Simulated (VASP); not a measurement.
# NbTc (Cmmm) in VASP: further runs

Runs on NbTc. Level: PBEsol. Tasks: single point.

All numbers are computed with VASP 6.6.1; they aren't measurements. Logs are shortened: lines on timing, memory, paths and dates and some standing lists are left out, and cuts for length are marked.

### Step 1. The structure

The structure is orthorhombic, space group Cmmm (No. 65). The conventional cell has a = 3.229 Å, b = 4.657 Å, c = 4.473 Å, α = 90.00°, β = 90.00°, γ = 90.00°. Nb (site symmetry mmm) has 4 Tc at 2.76 Å and 4 Nb at 2.83 Å as nearest neighbours. Around Tc (site symmetry mmm) lie 4 Nb at 2.76 Å and 4 Tc at 2.83 Å.

The cell comes from a database or a generator and needn't be the stable form of this composition.

### Step 2. Single point, PBEsol

File INCAR:

```
SYSTEM = NbTc
ALGO = Normal ; EDIFF = 1E-7
ENCUT = 520 ; GGA = PS
ISIF = 2 ; ISMEAR = -1
LASPH = .TRUE. ; LCHARG = .FALSE.
LREAL = .FALSE. ; LWAVE = .FALSE.
NBANDS = 20 ; NELM = 60
PREC = Accurate ; SIGMA = 0.15
```

File KPOINTS:

```
k-points
0
G
  9 9 5
  0 0 0
```

File POSCAR:

```
NbTc
1.0
    1.6143003124     -2.3286364553      0.0000000000
    1.6143003124      2.3286364553      0.0000000000
    0.0000000000      0.0000000000      4.4725648329
Nb Tc
1 1
Direct
    0.0000000000      0.0000000000      0.0000000000
    0.5000000000      0.5000000000      0.5000000000
```

Potentials or basis: VASP PAW PBE potentials, release 64 (Nb_sv, Tc_pv).

Started as:

```sh
cat potpaw_PBE.64/Nb_sv/POTCAR potpaw_PBE.64/Tc_pv/POTCAR > POTCAR
mpirun -np 1 vasp_std > vasp.out
```

OUTCAR:

```text
SYSTEM = NbTc
   EDIFF = 1E-7
   ENCUT = 520
   GGA = PS
   ISIF = 2
   ISMEAR = -1
   LASPH = .TRUE.
   LREAL = .FALSE.
   NELM = 60
   PREC = Accurate

 ion  position               nearest neighbor table
   1  0.000  0.000  0.000-   2 2.76   2 2.76   2 2.76   2 2.76   2 3.23   2 3.23   2 3.23   2 3.23

   2  0.500  0.500  0.500-   1 2.76   1 2.76   1 2.76   1 2.76   1 3.23   1 3.23   1 3.23   1 3.23

  LATTYP: Found a base centered orthorhombic cell.
 ALAT       =     3.2286006248
 B/A-ratio  =     1.4425051135
 C/A-ratio  =     1.3852951643

  Lattice vectors:

 A1 = (   1.6143003124,  -2.3286364553,   0.0000000000)
 A2 = (   1.6143003124,   2.3286364553,   0.0000000000)
 A3 = (   0.0000000000,   0.0000000000,   4.4725648329)

Analysis of symmetry for initial positions (statically):
=====================================================================
 Subroutine PRICEL returns:
 Original cell was already a primitive cell.

 Routine SETGRP: Setting up the symmetry group for a
 base centered orthorhombic supercell.

 Subroutine GETGRP returns: Found  8 space group operations
 (whereof  8 operations were pure point group operations)
 out of a pool of  8 trial point group operations.

The static configuration has the point symmetry D_2h.

Analysis of symmetry for dynamics (positions and initial velocities):
=====================================================================
 Subroutine PRICEL returns:
 Original cell was already a primitive cell.

 Routine SETGRP: Setting up the symmetry group for a
 base centered orthorhombic supercell.

 Subroutine GETGRP returns: Found  8 space group operations
 (whereof  8 operations were pure point group operations)
 out of a pool of  8 trial point group operations.

The dynamic configuration has the point symmetry D_2h.

 Subroutine INISYM returns: Found  8 space group operations
 (whereof  8 operations are pure point group operations),
 and found     1 'primitive' translations

----------------------------------------------------------------------------------------

                                     Primitive cell

  volume of cell :      33.6258

  direct lattice vectors                    reciprocal lattice vectors
     1.614300312 -2.328636455  0.000000000     0.309731712 -0.214717930  0.000000000
     1.614300312  2.328636455  0.000000000     0.309731712  0.214717930  0.000000000
     0.000000000  0.000000000  4.472564833     0.000000000  0.000000000  0.223585356

  length of vectors
     2.833463118  2.833463118  4.472564833     0.376878658  0.376878658  0.223585356

  position of ions in fractional coordinates (direct lattice)
     0.000000000  0.000000000  0.000000000
     0.500000000  0.500000000  0.500000000

  ion indices of the primitive-cell ions
   primitive index   ion index
                 1           1
                 2           2

----------------------------------------------------------------------------------------

 KPOINTS: k-points

Automatic generation of k-mesh.
 Grid dimensions read from file:
 generate k-points for:    9    9    5

 Generating k-lattice:

  Cartesian coordinates                     Fractional coordinates (reciprocal lattice)
     0.034414635 -0.023857548  0.000000000     0.111111111 -0.000000000  0.000000000
     0.034414635  0.023857548  0.000000000    -0.000000000  0.111111111  0.000000000
     0.000000000  0.000000000  0.044717071     0.000000000  0.000000000  0.200000000

  Length of vectors
     0.041875406  0.041875406  0.044717071

  Shift w.r.t. Gamma in fractional coordinates (k-lattice)
     0.000000000  0.000000000  0.000000000

 Subroutine IBZKPT returns following result:
 ===========================================

 Found     75 irreducible k-points:

 Following reciprocal coordinates:
            Coordinates               Weight
  0.000000  0.000000  0.000000      1.000000
  0.111111  0.000000  0.000000      4.000000
  0.222222  0.000000  0.000000      4.000000
  0.333333  0.000000  0.000000      4.000000
  0.444444  0.000000  0.000000      4.000000
  0.111111  0.111111  0.000000      2.000000
[... 16 lines left out ...]
 -0.333333  0.333333  0.000000      2.000000
  0.444444  0.444444  0.000000      2.000000
 [... further k-points ...]
   k-points           NKPTS =     75   k-points in BZ     NKDIM =     75   number of bands    NBANDS=     20
   number of dos      NEDOS =    301   number of ions     NIONS =      2
   total plane-waves  NPLWV =  20736
   dimension x,y,z NGX =    24 NGY =   24 NGZ =   36
   dimension x,y,z NGXF=    48 NGYF=   48 NGZF=   72
   ions per type =               1   1
   NGX,Y,Z   is equivalent  to a cutoff of  14.08, 14.08, 13.38 a.u.
   NGXF,Y,Z  is equivalent  to a cutoff of  28.16, 28.16, 26.76 a.u.
 SYSTEM =  NbTc
   PREC   = accura    normal or accurate (medium, high low for compatibility)
   ISTART =      0    job   : 0-new  1-cont  2-samecut
   ICHARG =      2    charge: 1-file 2-atom 10-const
   ISPIN  =      1    spin polarized calculation?
   LNONCOLLINEAR =      F non collinear calculations
   LSORBIT =      F    spin-orbit coupling
   LASPH  =      T    aspherical Exc in radial PAW
   ENCUT  =  520.0 eV  38.22 Ry    6.18 a.u.   5.27  5.27  8.32*2*pi/ulx,y,z
   NELM   =     60;   NELMIN=  2; NELMDL= -5     # of ELM steps
   EDIFF  = 0.1E-06   stopping-criterion for ELM
   LREAL  =      F    real-space projection
   EDIFFG = 0.1E-05   stopping-criterion for IOM
   NSW    =      0    number of steps for IOM
   IBRION =     -1    ionic relax: 0-MD 1-quasi-New 2-CG
   NFREE  =      0    steps in history (QN), initial steepest desc. (CG)
   ISIF   =      2    stress and relaxation
   ISYM   =      2    0-nonsym 1-usesym 2-fastsym
   POTIM  = 0.5000    time-step for ionic-motion
   TEBEG  =    0.0;   TEEND  =   0.0 temperature during run
   PSTRESS=    0.0 pullay stress
   NELECT =      26.0000    total number of electrons
   NUPDOWN=      -1.0000    fix difference up-down
   EMIN   =  10.00;   EMAX   =-10.00  energy-range for DOS
   EFERMI =   0.00;   METHOD = LEGACY
   ISMEAR =    -1;   SIGMA  =   0.15  broadening in eV -4-tet -1-fermi 0-gaus
   EFERMI_NEDOS =   21; number of points for ismear=-14 and -15
   IALGO  =     38    algorithm
   IMIX   =      4    mixing-type and parameters
     AMIX     =   0.40;   BMIX     =  1.00
     AMIX_MAG =   1.60;   BMIX_MAG =  1.00
  volume/ion in A,a.u.               =      16.81       113.46
  Fermi-wavevector in a.u.,A,eV,Ry     =   1.502594  2.839491 30.719091  2.257790
  Thomas-Fermi vector in A             =   2.613814
   LORBIT       =      0    0 simple, 1 ext, 2 COOP (PROOUT), +10 PAW based schemes
   GGA     = PS    functional components
   LHFCALC =     F    Hartree Fock is set to
   AEXX    =    0.0000 exact exchange contribution
   IVDW    =     0    specifies the selected vdW correction
   LEPSILON=     F    determine dielectric tensor
   LRPA    =     F    only Hartree local field effects (RPA)
 non-spin polarized calculation
  energy-cutoff  :      520.00
  volume of cell :       33.63
 maximum number of plane-waves:       925
 NGX is ok and might be reduce to    24
   NGX = 11   NGY = 11   NGZ = 17

 number of electron      25.9999999 magnetization

 Free energy of the ion-electron system (eV)
  ---------------------------------------------------
  ext. energy  EPLUGINS =         0.00000000
  ---------------------------------------------------
  free energy    TOTEN  =       -22.44227533 eV

  energy without entropy =      -22.33132130  energy(sigma->0) =      -22.38679831

 E-fermi :  11.4413     XC(G=0): -13.0115

 val. band max:       11.3894907384   @ k =  -0.4444   0.1111   0.4000
 cond. band min:      11.4889326681   @ k =   0.1111   0.1111   0.0000
 fundamental gap:      0.0994419297
 Fermi energy:        11.4412834537

 k-point     1 :       0.0000    0.0000    0.0000
  band No.  band energies     occupation
      1     -43.3336      2.00000
      2     -27.5263      2.00000
      3     -27.3259      2.00000
      4     -27.1905      2.00000
      5     -19.4229      2.00000
      6     -18.9006      2.00000
[... 12 lines left out ...]
     19      16.4840      0.00000
     20      22.9842      0.00000

 k-point     2 :       0.1111    0.0000    0.0000
  band No.  band energies     occupation
      1     -43.3174      2.00000
      2     -27.5159      2.00000
      3     -27.3602      2.00000
      4     -27.2186      2.00000
      5     -19.4144      2.00000
      6     -18.9894      2.00000
[... 12 lines left out ...]
     19      17.3451      0.00000
     20      22.4686      0.00000

 k-point     3 :       0.2222    0.0000    0.0000
  band No.  band energies     occupation
      1     -43.2762      2.00000
      2     -27.4892      2.00000
      3     -27.4828      2.00000
      4     -27.2523      2.00000
      5     -19.3926      2.00000
      6     -19.2899      2.00000
[... 12 lines left out ...]
     19      19.3347      0.00000
     20      21.6703      0.00000

 k-point     4 :       0.3333    0.0000    0.0000
  band No.  band energies     occupation
      1     -43.2289      2.00000
      2     -27.6407      2.00000
      3     -27.4588      2.00000
      4     -27.2686      2.00000
      5     -19.6469      2.00000
      6     -19.3677      2.00000
[... 12 lines left out ...]
     19      20.8160      0.00000
     20      21.6214      0.00000

 k-point     5 :       0.4444    0.0000    0.0000
  band No.  band energies     occupation
      1     -43.1977      2.00000
      2     -27.7452      2.00000
      3     -27.4388      2.00000
      4     -27.2761      2.00000
      5     -19.8754      2.00000
      6     -19.3514      2.00000
[... 12 lines left out ...]
     19      18.9656      0.00000
     20      21.8544      0.00000
[... 353 lines left out ...]
      6     -19.4206      2.00000
[... 12 lines left out ...]
     19      18.2348      0.00000
     20      21.5916      0.00000

 k-point    22 :      -0.4444    0.3333    0.0000
  band No.  band energies     occupation
      1     -43.1315      2.00000
      2     -27.7146      2.00000
      3     -27.5263      2.00000
      4     -27.4231      2.00000
      5     -19.8030      2.00000
      6     -19.3295      2.00000
[... 12 lines left out ...]
     19      20.6971      0.00000
     20      21.0582      0.00000

 k-point    23 :      -0.3333    0.3333    0.0000
  band No.  band energies     occupation
      1     -43.1603      2.00000
      2     -27.6371      2.00000
      3     -27.5021      2.00000
      4     -27.4396      2.00000
      5     -19.6483      2.00000
      6     -19.2696      2.00000
[... 12 lines left out ...]
     19      19.7439      0.00000
     20      21.2369      0.00000

 k-point    24 :       0.4444    0.4444    0.0000
  band No.  band energies     occupation
      1     -43.1054      2.00000
      2     -27.7628      2.00000
      3     -27.5670      2.00000
      4     -27.4105      2.00000
      5     -19.9050      2.00000
      6     -19.4088      2.00000
[... 12 lines left out ...]
     19      19.3559      0.00000
     20      21.0791      0.00000

 [... further k-points ...]

------------------------ aborting loop because EDIFF is reached ----------------------------------------

  FORCE on cell =-STRESS in cart. coord.  units (eV):
  Direction    XX          YY          ZZ          XY          YZ          ZX
  --------------------------------------------------------------------------------------
  -------------------------------------------------------------------------------------
  Total       -3.3315430     -2.9519263     -3.6112574      0.0000000      0.0000000      0.0000000
  in kB     -158.7388927   -140.6511968   -172.0665133      0.0000000      0.0000000      0.0000000
  external PRESSURE =    -157.1522009 kB  Pullay stress =       0.0000000 kB

 VOLUME and BASIS-vectors are now :
 -----------------------------------------------------------------------------
  energy-cutoff  :      520.00
  volume of cell :       33.63
      direct lattice vectors                 reciprocal lattice vectors
     1.614300312 -2.328636455  0.000000000     0.309731712 -0.214717930  0.000000000
     1.614300312  2.328636455  0.000000000     0.309731712  0.214717930  0.000000000
     0.000000000  0.000000000  4.472564833     0.000000000  0.000000000  0.223585356

 POSITION                                       TOTAL-FORCE (eV/Angst)
 -----------------------------------------------------------------------------------
      0.00000      0.00000      0.00000         0.000000      0.000000      0.000000
      1.61430      0.00000      2.23628        -0.000000      0.000000      0.000000
 -----------------------------------------------------------------------------------
    total drift:                                0.000000      0.000000     -0.000000

  FREE ENERGIE OF THE ION-ELECTRON SYSTEM (eV)
  ---------------------------------------------------
  free  energy   TOTEN  =       -22.4422753317 eV

  energy  without entropy=      -22.3313212973  energy(sigma->0) =      -22.38679831
```

It took 20 s on 1 thread of Intel Xeon 6975P-C (Granite Rapids), shared host; peak memory 0.18 GiB.

What came out:

```
Free energy            : -22.4423 eV
Pressure               : -15.7 GPa
Band gap on the k mesh : none (metal or under the smearing width)
```

Caveat: so large a pressure means that the cell lies far from this level's equilibrium, or that cutoff or potentials fall short; the potentials were made for another functional, which shifts forces and pressure.

### Step 3. Single point, PBEsol

This run uses another cell than the first one, of 17.14 Å³/atom, 1.019 times its volume.

File INCAR:

```
ALGO     = Normal         # electronic algorithm
EDIFF    = 1E-6           # SCF threshold, eV
ENCUT    = 520            # plane-wave cutoff, eV
GGA      = PS             # functional
ISIF     = 2              # what is computed and relaxed
ISMEAR   = -1             # smearing method
LASPH    = True           # aspherical terms in the spheres
LCHARG   = True           # write CHGCAR
LELF     = True           # ELF
LREAL    = False          # projectors in reciprocal space
LVHAR    = True         
LWAVE    = False          # write WAVECAR
NBANDS   = 20             # bands
NELM     = 60             # most SCF steps
PREC     = Accurate       # precision mode
SIGMA    = 0.15           # smearing width, eV
```

File KPOINTS:

```
k-points
0
Gamma
  9 9 5
```

File POSCAR:

```
NbTc
1.0
    1.6245827572     -2.3434689345      0.0000000000
    1.6245827572      2.3434689345      0.0000000000
    0.0000000000      0.0000000000      4.5010532750
Nb Tc
1 1
Direct
    0.0000000000      0.0000000000      0.0000000000
    0.5000000000      0.5000000000      0.5000000000
```

Potentials or basis: VASP PAW PBE potentials, release 64 (Nb_sv, Tc_pv).

Started as:

```sh
cat potpaw_PBE.64/Nb_sv/POTCAR potpaw_PBE.64/Tc_pv/POTCAR > POTCAR
mpirun -np 1 vasp_std > vasp.out
```

OUTCAR:

```text
EDIFF = 1E-6
   ENCUT = 520
   GGA = PS
   ISIF = 2
   ISMEAR = -1
   LASPH = True
   LREAL = False
   NELM = 60
   PREC = Accurate

 ion  position               nearest neighbor table
   1  0.000  0.000  0.000-   2 2.78   2 2.78   2 2.78   2 2.78
   2  0.500  0.500  0.500-   1 2.78   1 2.78   1 2.78   1 2.78

  LATTYP: Found a base centered orthorhombic cell.
 ALAT       =     3.2491655144
 B/A-ratio  =     1.4425051135
 C/A-ratio  =     1.3852951643

[... 740 lines left out ...]
 [... further k-points ...]

------------------------ aborting loop because EDIFF is reached ----------------------------------------

  FORCE on cell =-STRESS in cart. coord.  units (eV):
  Direction    XX          YY          ZZ          XY          YZ          ZX
  --------------------------------------------------------------------------------------
  -------------------------------------------------------------------------------------
  Total       -4.1135073     -3.7076976     -4.4315631      0.0000000      0.0000000      0.0000000
  in kB     -192.2992813   -173.3283870   -207.1678381      0.0000000      0.0000000      0.0000000
  external PRESSURE =    -190.9318355 kB  Pullay stress =       0.0000000 kB

 VOLUME and BASIS-vectors are now :
 -----------------------------------------------------------------------------
  energy-cutoff  :      520.00
  volume of cell :       34.27
      direct lattice vectors                 reciprocal lattice vectors
     1.624582757 -2.343468935  0.000000000     0.307771333 -0.213358920  0.000000000
     1.624582757  2.343468935  0.000000000     0.307771333  0.213358920  0.000000000
     0.000000000  0.000000000  4.501053275     0.000000000  0.000000000  0.222170221

 POSITION                                       TOTAL-FORCE (eV/Angst)
 -----------------------------------------------------------------------------------
      0.00000      0.00000      0.00000         0.000000     -0.000000      0.000000
      1.62458      0.00000      2.25053         0.000000      0.000000      0.000000
 -----------------------------------------------------------------------------------
    total drift:                                0.000000      0.000000     -0.000000

  FREE ENERGIE OF THE ION-ELECTRON SYSTEM (eV)
  ---------------------------------------------------
  free  energy   TOTEN  =       -22.3726311819 eV

  energy  without entropy=      -22.2590283524  energy(sigma->0) =      -22.31582977
```

Wall time 17 s (1 thread of Intel Xeon 6975P-C (Granite Rapids), shared host); peak memory 0.19 GiB.

Results:

```yaml
Free_energy: -22.3726 eV
Pressure: -19.1 GPa
Band_gap_on_the_k_mesh: none (metal or under the smearing width)
```

Stress tensor (GPa, compression positive):
```
-19.23   0.00   0.00
  0.00 -17.33   0.00
  0.00   0.00 -20.72
```

Caveat: so large a pressure means that the cell lies far from this level's equilibrium, or that cutoff or potentials fall short; the potentials were made for another functional, which shifts forces and pressure.
